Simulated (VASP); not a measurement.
# YS (Fm-3m) in VASP: notebook

The runs below take YS through single point, relaxation of cell and atoms, with PBEsol.

Program: VASP 6.6.1. These are calculated values, not measurements. Logs are shortened: lines on timing, memory, paths and dates and some standing lists are left out, and cuts for length are marked.

## Step 1: The cell of the first run

The structure is cubic, space group Fm-3m (No. 225). Conventional cell: a = 5.461 Å, b = 5.461 Å, c = 5.461 Å, α = 90.00°, β = 90.00°, γ = 90.00°. Y (site symmetry m-3m) has 6 S at 2.73 Å within 3.6 Å. Within 3.6 Å of S (site symmetry m-3m) lie 6 Y at 2.73 Å.

## Step 2: Single point, PBEsol

INCAR reads:

```
ALGO = Normal
EDIFF = 1E-6
ENCUT = 500
GGA = PS
GGA_COMPAT = F
ISIF = 2
ISMEAR = -1
LASPH = T
LCHARG = F
LREAL = F
LWAVE = F
NBANDS = 16
NELM = 120
PREC = Accurate
SIGMA = 0.1
```

KPOINTS reads:

```
k-points
0
Gamma
  14 14 14
```

POSCAR reads:

```
YS
1.0
    0.0000000000      2.7306188390      2.7306188390
    2.7306188390      0.0000000000      2.7306188390
    2.7306188390      2.7306188390      0.0000000000
Y S
1 1
Direct
    0.5000000000      0.5000000000      0.5000000000
    0.0000000000      0.0000000000      0.0000000000
```

Potentials or basis: VASP PAW PBE potentials, release 64 (Y_sv, S).

Started as:

```bash
cat potpaw_PBE.64/Y_sv/POTCAR potpaw_PBE.64/S/POTCAR > POTCAR
mpirun -np 1 vasp_std > vasp.out
```

OUTCAR:

```text
EDIFF = 1E-6
   ENCUT = 500
   GGA = PS
   ISIF = 2
   ISMEAR = -1
   LASPH = T
   LREAL = F
   NELM = 120
   PREC = Accurate

 ion  position               nearest neighbor table
   1  0.500  0.500  0.500-   2 2.73   2 2.73   2 2.73   2 2.73   2 2.73   2 2.73
   2  0.000  0.000  0.000-   1 2.73   1 2.73   1 2.73   1 2.73   1 2.73   1 2.73

  LATTYP: Found a face centered cubic cell.
 ALAT       =     5.4612376780

  Lattice vectors:

 A1 = (   0.0000000000,   2.7306188390,   2.7306188390)
 A2 = (   2.7306188390,   0.0000000000,   2.7306188390)
 A3 = (   2.7306188390,   2.7306188390,   0.0000000000)

Analysis of symmetry for initial positions (statically):
=====================================================================
 Subroutine PRICEL returns:
 Original cell was already a primitive cell.

 Routine SETGRP: Setting up the symmetry group for a
 face centered cubic supercell.

 Subroutine GETGRP returns: Found 48 space group operations
 (whereof 48 operations were pure point group operations)
 out of a pool of 48 trial point group operations.

The static configuration has the point symmetry O_h .

Analysis of symmetry for dynamics (positions and initial velocities):
=====================================================================
 Subroutine PRICEL returns:
 Original cell was already a primitive cell.

 Routine SETGRP: Setting up the symmetry group for a
 face centered cubic supercell.

 Subroutine GETGRP returns: Found 48 space group operations
 (whereof 48 operations were pure point group operations)
 out of a pool of 48 trial point group operations.

The dynamic configuration has the point symmetry O_h .

 Subroutine INISYM returns: Found 48 space group operations
 (whereof 48 operations are pure point group operations),
 and found     1 'primitive' translations

----------------------------------------------------------------------------------------

                                     Primitive cell

  volume of cell :      40.7205

  direct lattice vectors                    reciprocal lattice vectors
     0.000000000  2.730618839  2.730618839    -0.183108676  0.183108676  0.183108676
     2.730618839  0.000000000  2.730618839     0.183108676 -0.183108676  0.183108676
     2.730618839  2.730618839  0.000000000     0.183108676  0.183108676 -0.183108676

  length of vectors
     3.861678196  3.861678196  3.861678196     0.317153530  0.317153530  0.317153530

  position of ions in fractional coordinates (direct lattice)
     0.500000000  0.500000000  0.500000000
     0.000000000  0.000000000  0.000000000

  ion indices of the primitive-cell ions
   primitive index   ion index
                 1           1
                 2           2

----------------------------------------------------------------------------------------

 KPOINTS: k-points

Automatic generation of k-mesh.
 Grid dimensions read from file:
 generate k-points for:   14   14   14

 Generating k-lattice:

  Cartesian coordinates                     Fractional coordinates (reciprocal lattice)
    -0.013079191  0.013079191  0.013079191     0.071428571  0.000000000  0.000000000
     0.013079191 -0.013079191  0.013079191     0.000000000  0.071428571  0.000000000
     0.013079191  0.013079191 -0.013079191     0.000000000  0.000000000  0.071428571

  Length of vectors
     0.022653824  0.022653824  0.022653824

  Shift w.r.t. Gamma in fractional coordinates (k-lattice)
     0.000000000  0.000000000  0.000000000

 Subroutine IBZKPT returns following result:
 ===========================================

 Found    104 irreducible k-points:

 Following reciprocal coordinates:
            Coordinates               Weight
  0.000000  0.000000  0.000000      1.000000
  0.071429  0.000000  0.000000      8.000000
  0.142857  0.000000  0.000000      8.000000
  0.214286  0.000000  0.000000      8.000000
  0.285714  0.000000  0.000000      8.000000
  0.357143  0.000000  0.000000      8.000000
[... 16 lines left out ...]
  0.214286  0.142857  0.000000     24.000000
  0.285714  0.142857  0.000000     24.000000
 [... further k-points ...]
   k-points           NKPTS =    104   k-points in BZ     NKDIM =    104   number of bands    NBANDS=     16
   number of dos      NEDOS =    301   number of ions     NIONS =      2
   total plane-waves  NPLWV =  21952
   dimension x,y,z NGX =    28 NGY =   28 NGZ =   28
   dimension x,y,z NGXF=    56 NGYF=   56 NGZF=   56
   ions per type =               1   1
   NGX,Y,Z   is equivalent  to a cutoff of  12.05, 12.05, 12.05 a.u.
   NGXF,Y,Z  is equivalent  to a cutoff of  24.11, 24.11, 24.11 a.u.
 SYSTEM =  unknown system
   PREC   = accura    normal or accurate (medium, high low for compatibility)
   ISTART =      0    job   : 0-new  1-cont  2-samecut
   ICHARG =      2    charge: 1-file 2-atom 10-const
   ISPIN  =      1    spin polarized calculation?
   LNONCOLLINEAR =      F non collinear calculations
   LSORBIT =      F    spin-orbit coupling
   LASPH  =      T    aspherical Exc in radial PAW
   ENCUT  =  500.0 eV  36.75 Ry    6.06 a.u.   7.04  7.04  7.04*2*pi/ulx,y,z
   NELM   =    120;   NELMIN=  2; NELMDL= -5     # of ELM steps
   EDIFF  = 0.1E-05   stopping-criterion for ELM
   LREAL  =      F    real-space projection
   EDIFFG = 0.1E-04   stopping-criterion for IOM
   NSW    =      0    number of steps for IOM
   IBRION =     -1    ionic relax: 0-MD 1-quasi-New 2-CG
   NFREE  =      0    steps in history (QN), initial steepest desc. (CG)
   ISIF   =      2    stress and relaxation
   ISYM   =      2    0-nonsym 1-usesym 2-fastsym
   POTIM  = 0.5000    time-step for ionic-motion
   TEBEG  =    0.0;   TEEND  =   0.0 temperature during run
   PSTRESS=    0.0 pullay stress
   NELECT =      17.0000    total number of electrons
   NUPDOWN=      -1.0000    fix difference up-down
   EMIN   =  10.00;   EMAX   =-10.00  energy-range for DOS
   EFERMI =   0.00;   METHOD = LEGACY
   ISMEAR =    -1;   SIGMA  =   0.10  broadening in eV -4-tet -1-fermi 0-gaus
   EFERMI_NEDOS =   21; number of points for ismear=-14 and -15
   IALGO  =     38    algorithm
   IMIX   =      4    mixing-type and parameters
     AMIX     =   0.40;   BMIX     =  1.00
     AMIX_MAG =   1.60;   BMIX_MAG =  1.00
  volume/ion in A,a.u.               =      20.36       137.40
  Fermi-wavevector in a.u.,A,eV,Ry     =   1.223545  2.312165 20.368780  1.497063
  Thomas-Fermi vector in A             =   2.358652
   LORBIT       =      0    0 simple, 1 ext, 2 COOP (PROOUT), +10 PAW based schemes
   GGA     = PS    functional components
   LHFCALC =     F    Hartree Fock is set to
   AEXX    =    0.0000 exact exchange contribution
   IVDW    =     0    specifies the selected vdW correction
   LEPSILON=     F    determine dielectric tensor
   LRPA    =     F    only Hartree local field effects (RPA)
 non-spin polarized calculation
  energy-cutoff  :      500.00
  volume of cell :       40.72
 maximum number of plane-waves:      1056
   NGX = 15   NGY = 15   NGZ = 15

 number of electron      16.9999998 magnetization

 Free energy of the ion-electron system (eV)
  ---------------------------------------------------
  ext. energy  EPLUGINS =         0.00000000
  ---------------------------------------------------
  free energy    TOTEN  =       -15.48810539 eV

  energy without entropy =      -15.45855445  energy(sigma->0) =      -15.47332992

 E-fermi :   6.8421     XC(G=0): -10.7502

 val. band max:        6.8239795017   @ k =   0.5000   0.2143   0.0000
 cond. band min:       6.8421568806   @ k =   0.1429   0.0000   0.0000
 fundamental gap:      0.0181773788
 Fermi energy:         6.8421433038

 k-point     1 :       0.0000    0.0000    0.0000
  band No.  band energies     occupation
      1     -36.3587      2.00000
      2     -16.3184      2.00000
      3     -16.3184      2.00000
      4     -16.3184      2.00000
      5      -8.2943      2.00000
      6       3.4614      2.00000
[... 8 lines left out ...]
     15      13.6288      0.00000
     16      19.6169      0.00000

 k-point     2 :       0.0714    0.0000    0.0000
  band No.  band energies     occupation
      1     -36.3571      2.00000
      2     -16.3441      2.00000
      3     -16.3201      2.00000
      4     -16.3201      2.00000
      5      -8.2321      2.00000
      6       3.1480      2.00000
[... 8 lines left out ...]
     15      13.8785      0.00000
     16      19.0712      0.00000

 k-point     3 :       0.1429    0.0000    0.0000
  band No.  band energies     occupation
      1     -36.3526      2.00000
      2     -16.4147      2.00000
      3     -16.3250      2.00000
      4     -16.3250      2.00000
      5      -8.0559      2.00000
      6       2.4326      2.00000
[... 8 lines left out ...]
     15      14.5406      0.00000
     16      17.9845      0.00000

 k-point     4 :       0.2143    0.0000    0.0000
  band No.  band energies     occupation
      1     -36.3461      2.00000
      2     -16.5135      2.00000
      3     -16.3321      2.00000
      4     -16.3321      2.00000
      5      -7.7947      2.00000
      6       1.6120      2.00000
[... 8 lines left out ...]
     15      15.1620      0.00000
     16      17.3071      0.00000

 k-point     5 :       0.2857    0.0000    0.0000
  band No.  band energies     occupation
      1     -36.3390      2.00000
      2     -16.6191      2.00000
      3     -16.3398      2.00000
      4     -16.3398      2.00000
      5      -7.4922      2.00000
      6       0.8434      2.00000
[... 8 lines left out ...]
     15      15.0178      0.00000
     16      16.0076      0.00000

 k-point     6 :       0.3571    0.0000    0.0000
  band No.  band energies     occupation
      1     -36.3325      2.00000
      2     -16.7109      2.00000
      3     -16.3468      2.00000
      4     -16.3468      2.00000
      5      -7.2038      2.00000
      6       0.2172      2.00000
[... 8 lines left out ...]
     15      14.7559      0.00000
     16      14.7559      0.00000

 k-point     7 :       0.4286    0.0000    0.0000
  band No.  band energies     occupation
      1     -36.3280      2.00000
      2     -16.7728      2.00000
      3     -16.3516      2.00000
      4     -16.3516      2.00000
      5      -6.9922      2.00000
      6      -0.1967      2.00000
[... 8 lines left out ...]
     15      13.7573      0.00000
     16      13.7573      0.00000

 k-point     8 :       0.5000    0.0000    0.0000
  band No.  band energies     occupation
      1     -36.3264      2.00000
      2     -16.7945      2.00000
      3     -16.3533      2.00000
      4     -16.3533      2.00000
      5      -6.9137      2.00000
      6      -0.3424      2.00000
[... 8 lines left out ...]
     15      13.3644      0.00000
     16      13.3644      0.00000

 k-point     9 :       0.0714    0.0714    0.0000
  band No.  band energies     occupation
      1     -36.3566      2.00000
      2     -16.3435      2.00000
      3     -16.3251      2.00000
      4     -16.3251      2.00000
      5      -8.2135      2.00000
      6       2.8996      2.00000
[... 8 lines left out ...]
     15      13.9592      0.00000
     16      18.9401      0.00000
[... 172 lines left out ...]
 k-point    19 :      -0.2143    0.0714    0.0000
  band No.  band energies     occupation
      1     -36.3427      2.00000
      2     -16.5510      2.00000
      3     -16.3555      2.00000
      4     -16.3282      2.00000
      5      -7.6700      2.00000
      6       1.2527      2.00000
[... 8 lines left out ...]
     15      15.2296      0.00000
     16      16.1116      0.00000

 k-point    20 :      -0.1429    0.0714    0.0000
  band No.  band energies     occupation
      1     -36.3494      2.00000
      2     -16.4540      2.00000
      3     -16.3446      2.00000
      4     -16.3219      2.00000
      5      -7.9355      2.00000
      6       1.9769      2.00000
[... 8 lines left out ...]
     15      14.9633      0.00000
     16      16.9931      0.00000

 k-point    21 :      -0.0714    0.0714    0.0000
  band No.  band energies     occupation
      1     -36.3545      2.00000
      2     -16.3792      2.00000
      3     -16.3320      2.00000
      4     -16.3190      2.00000
      5      -8.1340      2.00000
      6       2.6687      2.00000
[... 8 lines left out ...]
     15      14.2666      0.00000
     16      18.2165      0.00000

 k-point    22 :       0.1429    0.1429    0.0000
  band No.  band energies     occupation
      1     -36.3506      2.00000
      2     -16.4087      2.00000
      3     -16.3439      2.00000
      4     -16.3439      2.00000
      5      -8.0079      2.00000
      6       1.9198      2.00000
[... 8 lines left out ...]
     15      14.8421      0.00000
     16      17.7001      0.00000

 k-point    23 :       0.2143    0.1429    0.0000
  band No.  band energies     occupation
      1     -36.3458      2.00000
      2     -16.4695      2.00000
      3     -16.3558      2.00000
      4     -16.3512      2.00000
      5      -7.8496      2.00000
      6       1.4523      2.00000
[... 8 lines left out ...]
     15      15.4593      0.00000
     16      16.7703      0.00000

 k-point    24 :       0.2857    0.1429    0.0000
  band No.  band energies     occupation
      1     -36.3396      2.00000
      2     -16.5537      2.00000
      3     -16.3663      2.00000
      4     -16.3587      2.00000
      5      -7.6346      2.00000
      6       1.0058      2.00000
[... 8 lines left out ...]
     15      15.2545      0.00000
     16      16.0281      0.00000

 [... further k-points ...]

------------------------ aborting loop because EDIFF is reached ----------------------------------------

  FORCE on cell =-STRESS in cart. coord.  units (eV):
  Direction    XX          YY          ZZ          XY          YZ          ZX
  --------------------------------------------------------------------------------------
  -------------------------------------------------------------------------------------
  Total       -0.0164990     -0.0164990     -0.0164990      0.0000000     -0.0000000      0.0000000
  in kB       -0.6491629     -0.6491629     -0.6491629      0.0000000     -0.0000000      0.0000000
  external PRESSURE =      -0.6491629 kB  Pullay stress =       0.0000000 kB

 VOLUME and BASIS-vectors are now :
 -----------------------------------------------------------------------------
  energy-cutoff  :      500.00
  volume of cell :       40.72
      direct lattice vectors                 reciprocal lattice vectors
     0.000000000  2.730618839  2.730618839    -0.183108676  0.183108676  0.183108676
     2.730618839  0.000000000  2.730618839     0.183108676 -0.183108676  0.183108676
     2.730618839  2.730618839  0.000000000     0.183108676  0.183108676 -0.183108676

 POSITION                                       TOTAL-FORCE (eV/Angst)
 -----------------------------------------------------------------------------------
      2.73062      2.73062      2.73062        -0.000000     -0.000000     -0.000000
      0.00000      0.00000      0.00000         0.000000      0.000000      0.000000
 -----------------------------------------------------------------------------------
    total drift:                                0.000000      0.000000      0.000000

  FREE ENERGIE OF THE ION-ELECTRON SYSTEM (eV)
  ---------------------------------------------------
  free  energy   TOTEN  =       -15.4881053888 eV

  energy  without entropy=      -15.4585544497  energy(sigma->0) =      -15.47332992
```

Run time: 1.7 min. Hardware: 1 thread of Intel Xeon 8481C, shared host; peak memory 0.22 GiB.

Results:

- Free energy: -15.4881 eV
- Pressure: -0.1 GPa
- Band gap on the k mesh: zero (an odd number of electrons rules out a gap without spin polarisation)

Caveat: the PAW data sets were made with another functional, which shifts forces and pressure a little; an odd number of electrons without spin polarisation forces a metal; a magnetic or distorted state may lie lower.

## Step 3: Relaxation of cell and atoms, PBEsol

This run uses another cell than the first one, of 20.65 Å³/atom.

INCAR reads:

```
SYSTEM = YS
PREC = Accurate
ENCUT = 500
EDIFF = 1E-7
ISMEAR = -1
SIGMA = 0.1
LREAL = .False.
LASPH = .True.
NELM = 120
ALGO = Normal
ISIF = 3
LWAVE = .False.
LCHARG = .False.
GGA = PS
IBRION = 2
NSW = 100
EDIFFG = -0.002
GGA_COMPAT = .False.
NELMIN = 4
```

KPOINTS reads:

```
regular mesh
0
Gamma
  14 14 14
  0 0 0
```

POSCAR reads:

```
YS
1.0
    0.0000000000      2.7436500000      2.7436500000
    2.7436500000      0.0000000000      2.7436500000
    2.7436500000      2.7436500000      0.0000000000
Y S
1 1
Direct
    0.5000000000      0.5000000000      0.5000000000
    0.0000000000      0.0000000000      0.0000000000
```

Potentials or basis: VASP PAW PBE potentials, release 64 (Y_sv, S).

Started as:

```bash
cat potpaw_PBE.64/Y_sv/POTCAR potpaw_PBE.64/S/POTCAR > POTCAR
mpirun -np 1 vasp_std > vasp.out
```

Wall time 3.3 min (1 thread of Intel Xeon 8481C, shared host); peak memory 0.22 GiB.

The run converged. Its results:

```yaml
Free_energy: -15.4883 eV
Relaxed_volume: 20.35 Å³/atom
Relaxed_cell: a = 3.861 Å, b = 3.861 Å, c = 3.861 Å, α = 60.00°, β = 60.00°, γ = 60.00°
Space_group_after_relaxing_to_0.1_Å: Fm-3m (No. 225)
Energy_gained_by_relaxing: 1.5 meV/atom
Ionic_steps: 3
Pressure_after_relaxing: 0.0 GPa
Band_gap_on_the_k_mesh: zero (an odd number of electrons rules out a gap without spin polarisation)
```

The path:
```tsv
step	energy change (eV)	largest force (eV/Å)	pressure (GPa)	volume (Å³)
1	0.0000	0.0000	-1.50	41.31
2	-0.0007	0.0000	1.38	40.16
3	-0.0029	0.0000	0.00	40.69
```

Final structure:
```
CELL_PARAMETERS angstrom
0.00000 2.72997 2.72997
2.72997 0.00000 2.72997
2.72997 2.72997 0.00000
ATOMIC_POSITIONS crystal
Y 0.50000 0.50000 0.50000
S 0.00000 0.00000 0.00000
```

Levels at points of the mesh, in eV from the Fermi level:
```tsv
k point	band 6	band 7	band 8	band 9	band 10	band 11	band 12
(0.00, 0.00, 0.00)	-3.38	-3.38	-3.38	-0.20	-0.20	-0.20	0.66
(0.50, 0.00, 0.00)	-7.19	-5.29	-5.29	2.04	2.77	2.86	2.86
(0.50, 0.50, 0.00)	-5.52	-4.09	-4.09	-2.41	1.94	3.27	3.92
```

Caveat: the PAW data sets were made with another functional, which shifts forces and pressure a little; an odd number of electrons without spin polarisation forces a metal; a magnetic or distorted state may lie lower.
